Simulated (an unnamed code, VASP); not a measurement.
**BN in two plane-wave programs**

Aim: how closely do two programs agree when they are given the same cell, functional and k mesh? The cell is taken from a series of runs on this material, whose earlier steps may have relaxed, scaled, displaced or heated it; both programs get it as it stands.

Calculated with the unnamed code; plane waves, with VASP 6.6.1 beside it; HSE06.

**1. The starting structure**

Symmetry: P6_3/mmc, No. 194, hexagonal system. The conventional cell has a = 2.498 Å, b = 2.498 Å, c = 6.636 Å, α = 90.00°, β = 90.00°, γ = 120.00°. Nearest to N lie 3 B at 1.44 Å. Nearest to B lie 3 N at 1.44 Å. Farther neighbours and most contacts between anions are not listed.

**2. The unnamed code: single point, HSE06**

Unnamed-code runs on PAW files that the input asks for by source.

With cell and atoms fixed, the geometry can't cause a difference; cores, projectors, grids and the points listed under the comparison can.

input.yaml reads:

```yaml
crystal:
  lattice:
    - [2.49824, 0.0, 0.0]
    - [-1.24912, 2.1635393048, 0.0]
    - [0.0, 0.0, 6.6357]
  atoms:
    - { symbol: "N", position: [0.6666666667, 0.3333333333, 0.25] }
    - { symbol: "N", position: [0.3333333333, 0.6666666667, 0.75] }
    - { symbol: B, position: [0.6666666667, 0.3333333333, 0.75] }
    - { symbol: B, position: [0.3333333333, 0.6666666667, 0.25] }
kpoints:
  mp_grid: { grid: [6, 6, 4] }
scf:
  occupations: { method: fermi_dirac, width: 0.02 }
  n_extra_bands: 8
hamiltonian:
  xc: hse06
  pseudopotentials: { kind: paw, source: dft }
output:
  forces: true
  core_levels:
    shells: { "N": ["1s"], B: ["1s"] }
    counted_from: conduction_bottom
    add_spin: false
```

On the command line:

```sh
$ dft run input.yaml --threads 4 --pin off --max-ram 10240MiB --backend cpu --events-out ev --progress --plain --runs-dir out
```

Numbers of over 12 decimals in the logs are rounded to 6 here.

Output:

```text
scf.n_extra_bands = 8 over 8 filled bands (N_el = 16.0): the run solves 16 bands
Engine: dft, aarch64-unknown-linux-gnu
Pseudopotentials: kind: paw
Pseudopotential: N, paw, valence charge 5, recommended cutoff 870 eV (normal), N.paw
Pseudopotential: B, paw, valence charge 3, recommended cutoff 710 eV (normal), B.paw
Functional definition: HSE06
  parameter a = 0.25
  parameter omega = 0.11/bohr
  exchange = pbe_x - a*pbe_x_sr(omega) + a*exact_x_sr(omega)
  correlation = pbe_c
Crystal: 4 atoms, lattice volume = 35.866 Å³
Basis set: ecut = 870 eV, 2047 PW (Γ), exchange–correlation on 50×50×128 points (8 copies of the dense FFT grid, shifted against one another)
Bands: 16, of which v1, the nominal top of the filled ones, is band 8 counted from 1 (7 counted from 0)
Symmetry: 24 space group operations
Space group: P63/mmc (ITA 194), of the structure as read, at distance tolerance 3.3e-5 Å
k-points: 21 of 144
Non-local potential: N, projectors of the file, l = 0: 2, l = 1: 2, l = 2: 1, l = 3: 1
Non-local potential: B, projectors of the file, l = 0: 3, l = 1: 2
PAW form: soft (Blöchl's): semilocal exchange-correlation on the pseudo side does not see the compensation charge
PAW frozen core: N, regenerated for the run's functional, and the local potential with it (the file was generated under x = pbe(κ = 0.804, μ = 0.219515), c = pbe(β = 0.066725))
PAW frozen core: B, regenerated for the run's functional, and the local potential with it (the file was generated under x = pbe(κ = 0.804, μ = 0.219515), c = pbe(β = 0.066725))
PAW one-centre angular grid: N, 194 points (default); XC on 64 Gauss nodes
PAW one-centre angular grid: B, 110 points (default); XC on 64 Gauss nodes
Initial density: superposition of atomic densities (chi_scale 0.1, normalization cell, long waves kept (reshape's long-wave potential 0.01 eV rms))
Initial wavefunctions: pseudopotential atomic-orbital guess
Functional: x = pbe(κ = 0.804, μ = 0.219515), c = pbe(β = 0.066725), warm-up for x = pbe(κ = 0.804, μ = 0.219515) + 0.25 (exact − pbe) at short range (hse, ω = 0.207870 Å⁻¹), c = pbe(β = 0.066725); HSE06 as pw.x's `hse` composes it (authors' and Libxc's form: `xc: wpbeh`)
SCF iter   1: F=—  HF=-1087.437640 eV  |F-HF|=—  |Δ(HF+E_count)|=         —  Δρ=1.55e-1  dr2=8.10e0  ethr=1.00e-1  ⟨swp⟩=5.1  Hψ=1164  notcnv=0
preconditioner: auto → none  [insulator: Δε(μ)=5.789 eV  Ē_g=19.912 eV  σ=0.020 eV  W_gap=1.00  n_scr=4 (ndim 8)  ℏωp=24.8 eV  f_vac=0.000  D(μ)=0.00/eV (n_scr^D=0)]
SCF iter   2: F=—  HF=-1085.002868 eV  |F-HF|=—  |Δ(HF+E_count)|=    2.43e0  Δρ=6.52e-2  dr2=8.20e-1  ethr=5.07e-2  ⟨swp⟩=3.4  Hψ=824  notcnv=0  defer=5
SCF iter   3: F=—  HF=-1084.781506 eV  |F-HF|=—  |Δ(HF+E_count)|=   2.21e-1  Δρ=2.28e-2  dr2=1.06e-1  ethr=5.12e-3  ⟨swp⟩=3.7  Hψ=771  notcnv=0  defer=2
SCF iter   4: F=—  HF=-1084.775321 eV  |F-HF|=—  |Δ(HF+E_count)|=   6.18e-3  Δρ=8.98e-3  dr2=1.83e-2  ethr=6.60e-4  ⟨swp⟩=3.0  Hψ=712  notcnv=1  defer=3
iter 5 solved again at ethr=5.14e-6 eV; its pass at ethr=1.14e-4 eV (dr2=8.22e-4 eV) is discarded
SCF iter   5: F=-1084.773631 eV  HF=-1084.773844 eV  |F-HF|=2.13e-4  |Δ(HF+E_count)|=   1.48e-3  Δρ=1.86e-3  dr2=8.36e-4  ethr=5.14e-6  ⟨swp⟩=2.4  Hψ=1425  notcnv=0  defer=3
SCF 1 stopped early in 5 iterations: F = -1084.773631 eV  dr2 = 8.36e-4
  greatest PAW one-centre occupation: 0.397 electrons in one spin orbital (limit 2), on the N atom at site 1 (counted from 0), in its partial waves of l = 0
Initial density: handed on by an earlier stage of this run
Initial wavefunctions: those handed on with the density
Functional: x = pbe(κ = 0.804, μ = 0.219515) + 0.25 (exact − pbe) at short range (hse, ω = 0.207870 Å⁻¹), c = pbe(β = 0.066725); HSE06 as pw.x's `hse` composes it (authors' and Libxc's form: `xc: wpbeh`)
Exchange kernel: α = 0.2500, screened, ω = 0.2079 Å⁻¹, Wigner–Seitz truncation, v(0) = 1029.6086 eV·Å³, q-mesh 6×6×4, nearest image of the exchange supercell L = 14.99 Å, pair-density grid 20×20×48, without the augmentation charges, whose exchange is taken in its separable form by FFT convolution over the k-point mesh (sized by the pseudopotential files, 24×24×64 at the most), smooth part of the exact exchange by density-matrix convolution
Frozen-core exchange: fock
SCF iter   1: F=—  HF=-1084.993085 eV  |F-HF|=—  |Δ(HF+E_count)|=         —  Δρ=8.81e-3  dr2=1.72e-2  ethr=5.23e-5  ⟨swp⟩=5.5  Hψ=1431  notcnv=0
preconditioner: auto → none  [insulator: Δε(μ)=5.608 eV  Ē_g=21.143 eV  σ=0.020 eV  W_gap=1.00  n_scr=4 (ndim 8)  ℏωp=24.8 eV  f_vac=0.018  D(μ)=0.00/eV (n_scr^D=0)]
SCF iter   2: F=—  HF=-1084.987338 eV  |F-HF|=—  |Δ(HF+E_count)|=   5.75e-3  Δρ=2.76e-3  dr2=1.58e-3  ethr=5.23e-5  ⟨swp⟩=3.1  Hψ=890  notcnv=0  defer=1
SCF iter   3: F=—  HF=-1084.992529 eV  |F-HF|=—  |Δ(HF+E_count)|=   5.19e-3  Δρ=1.33e-3  dr2=5.32e-4  ethr=6.23e-6  ⟨swp⟩=3.7  Hψ=945  notcnv=0  defer=2
SCF iter   4: F=—  HF=-1084.992325 eV  |F-HF|=—  |Δ(HF+E_count)|=   2.05e-4  Δρ=1.45e-4  dr2=2.83e-5  ethr=3.16e-6  ⟨swp⟩=2.8  Hψ=556  notcnv=0
SCF iter   5: F=—  HF=-1084.992435 eV  |F-HF|=—  |Δ(HF+E_count)|=   1.10e-4  Δρ=2.30e-4  dr2=1.68e-5  ethr=3.03e-8  ⟨swp⟩=3.5  Hψ=737  notcnv=0  defer=2
SCF iter   6: F=-1084.992431 eV  HF=-1084.992430 eV  |F-HF|=8.72e-7  |Δ(HF+E_count)|=   5.01e-6  Δρ=1.90e-5  dr2=1.74e-6  ethr=3.03e-8  ⟨swp⟩=3.0  Hψ=684  notcnv=0
SCF 2 stopped early in 6 iterations: F = -1084.992431 eV  dr2 = 1.74e-6
  greatest PAW one-centre occupation: 0.396 electrons in one spin orbital (limit 2), on the N atom at site 1 (counted from 0), in its partial waves of l = 0
hybrid outer 1: dexx = +6.144e-3 eV, tail = 2.78e-6 eV
Exchange kernel: α = 0.2500, screened, ω = 0.2079 Å⁻¹, Wigner–Seitz truncation, v(0) = 1029.6086 eV·Å³, q-mesh 6×6×4, nearest image of the exchange supercell L = 14.99 Å, pair-density grid 20×20×48, without the augmentation charges, whose exchange is taken in its separable form by FFT convolution over the k-point mesh (sized by the pseudopotential files, 24×24×64 at the most), smooth part of the exact exchange by density-matrix convolution
Frozen-core exchange: fock
SCF iter   1: F=—  HF=-1084.992435 eV  |F-HF|=—  |Δ(HF+E_count)|=         —  Δρ=2.40e-5  dr2=5.92e-8  ethr=8.68e-8  ⟨swp⟩=5.7  Hψ=1003  notcnv=0
preconditioner: auto → none  [insulator: Δε(μ)=5.602 eV  Ē_g=21.134 eV  σ=0.020 eV  W_gap=1.00  n_scr=4 (ndim 8)  ℏωp=24.8 eV  f_vac=0.022  D(μ)=0.00/eV (n_scr^D=0)]
SCF iter   2: F=-1084.992435 eV  HF=-1084.992435 eV  |F-HF|=2.64e-9  |Δ(HF+E_count)|=   2.83e-8  Δρ=6.89e-6  dr2=1.40e-8  ethr=3.04e-10  ⟨swp⟩=3.9  Hψ=710  notcnv=0
SCF 3 converged in 2 iterations: F = -1084.992435 eV  dr2 = 1.40e-8
  Residual-converged pass: ⟨swp⟩=3.0  Hψ=565  notcnv=0  max |occ|·‖R‖ = 6.0e-6 eV (tolerance 6.7e-6 eV)  dr2=1.39e-8  dr2_onsite=2.81e-10  max |Δocc| = 0.0e0
hybrid outer 2: dexx = +5.546e-8 eV, tail = 2.88e-8 eV, Δε = 6.49e-4 eV (about 7.25e-5 eV left of the loop's levels)
── core hole 1/2: 1s of N 0 ──
── 1s of N 0: 400.310 eV over the cell without the hole, in 17 iterations ──
── core hole 2/2: 1s of B 2 ──
── 1s of B 2: 190.415 eV over the cell without the hole, in 17 iterations ──
hybrid SCF converged: 2 outer / 8 inner (+5 warm-up), last move |dexx| = 5.55e-8 eV, tail = 2.88e-8 eV
Stability not checked: this state was not tested for a lower state beside it, because the functional holds exact exchange (a hybrid, or Hartree-Fock), whose exchange loop this test does not read (fock_operator; see scf.lower_state_search)
Free energy (F): -1084.992435 eV
Frozen-core exchange: fock
Harris-Foulkes:  -1084.992435 eV  (|F-HF|=2.64e-9)
Internal energy: -1084.992435 eV  (E = F + TS)
E sigma→0 (E₀):  -1084.992435 eV
Fermi energy:    6.775071 eV
--- Per-component energies (eV) ---
  E_band       = -62.603546
  E_kinetic    = 446.216875
  E_local      = -743.725907  (includes V_loc(G=0)·N_el)
  E_nonlocal   = 87.063515
  E_hartree    = 224.712136
  E_xc         = -170.387550
  E_vxc        = -205.736531  (∫ρ·V_xc dr)
  E_exx        = -38.835803  (= α·E_x^exact, valence–valence)
  E_paw        = -390.034070  (= ΣΔE_a)
  E_vpaw       = -18.174842  (= ΣTr[D̂ρ^β])
  E_aug_tail   = 0.000002  (compensation charges beyond the density's cutoff)
  E_ewald      = -499.931209
  E_core_change = -0.070423  (= ΣΔE_core)
  E_smearing   = -0.000000  (= −TS)
  E_closure    = -0.000002  (closes the sum)
  Σ components = -1084.992435   (vs F -1084.992435, Δ=2.27e-13)
--- Forces (eV/Å), atoms counted from 1 ---
  atom   1  N      0.00000000    -0.00000000    -0.00000000
  atom   2  N     -0.00000000     0.00000000     0.00000000
  atom   3  B      0.00000000     0.00000000     0.00000000
  atom   4  B      0.00000000    -0.00000000    -0.00000000
  max |Σ_I F_I| component: 7.40e-17 eV/Å
--- Band table (eV; the first three rows and the last of 21) ---
  k-point 0: bands = [... 4 lower, 2.3932, 2.3932, 2.4341, 2.4341, 10.4111, 16.0416, 17.3270, 17.3270, ... 2 higher]
  k-point 1: bands = [... 4 lower, 2.3992, 2.3992, 2.4281, 2.4281, 11.1625, 14.9905, 17.3469, 17.3469, ... 2 higher]
  k-point 2: bands = [... 4 lower, 2.4136, 2.4136, 2.4136, 2.4136, 12.9773, 12.9773, 17.3958, 17.3958, ... 2 higher]
  k-point 20: bands = [... 4 lower, -3.9957, -3.9957, 3.9684, 3.9684, 10.0437, 10.0437, 17.2961, 17.2961, ... 2 higher]
  guard bands above this table: 2 of the run's 16 bands. The solve was not asked for them (output.publish_guard_bands: true or output.eigenvalues: true publishes all)
--- Core levels from the conduction bottom, as differences alone (as output.core_levels.counted_from types it; a hole's nearest image at 2.5 Å) ---
  the holes have no spin, as output.core_levels.add_spin types it
  atom         alike  shell      binding/eV   shift/eV difference/eV images/eV   SCF
  N 0              2     1s               –     +0.000       400.310         –    17
  B 2              2     1s               –     +0.000       190.415         –    17
  the dataset of N with a 1s hole: scattering error 0.001 eV; free atom: scalar-relativistic, large components
  the dataset of B with a 1s hole: scattering error 0.000 eV (0.001 eV in the local channel); free atom: scalar-relativistic, large components (the file's core density is near none of the free atoms compared)
  N 0 1s: filled_band_counts_differ_across_k_points
  B 2 1s: filled_band_counts_differ_across_k_points
```

Run time: 46 s. Hardware: 4 threads of Arm Neoverse V2, shared host; peak memory 3.2 GiB.

(Part 1 of 2 ends here.)

[Lines on the potential files, build, host, timing and source positions are cut from VASP's logs without a mark.]

[Logs are printed without paths, hosts, clocks, repeated set-up lines and the standing remarks that a program may print on its own settings, such as how far it seeks lower states.]

[Hosts, paths, dates, database ids (printed as entryN), source tags and the programs' standing remarks are cut or masked in the printed files.]

[VASP runs that did not converge can be left out without a line of their own.]
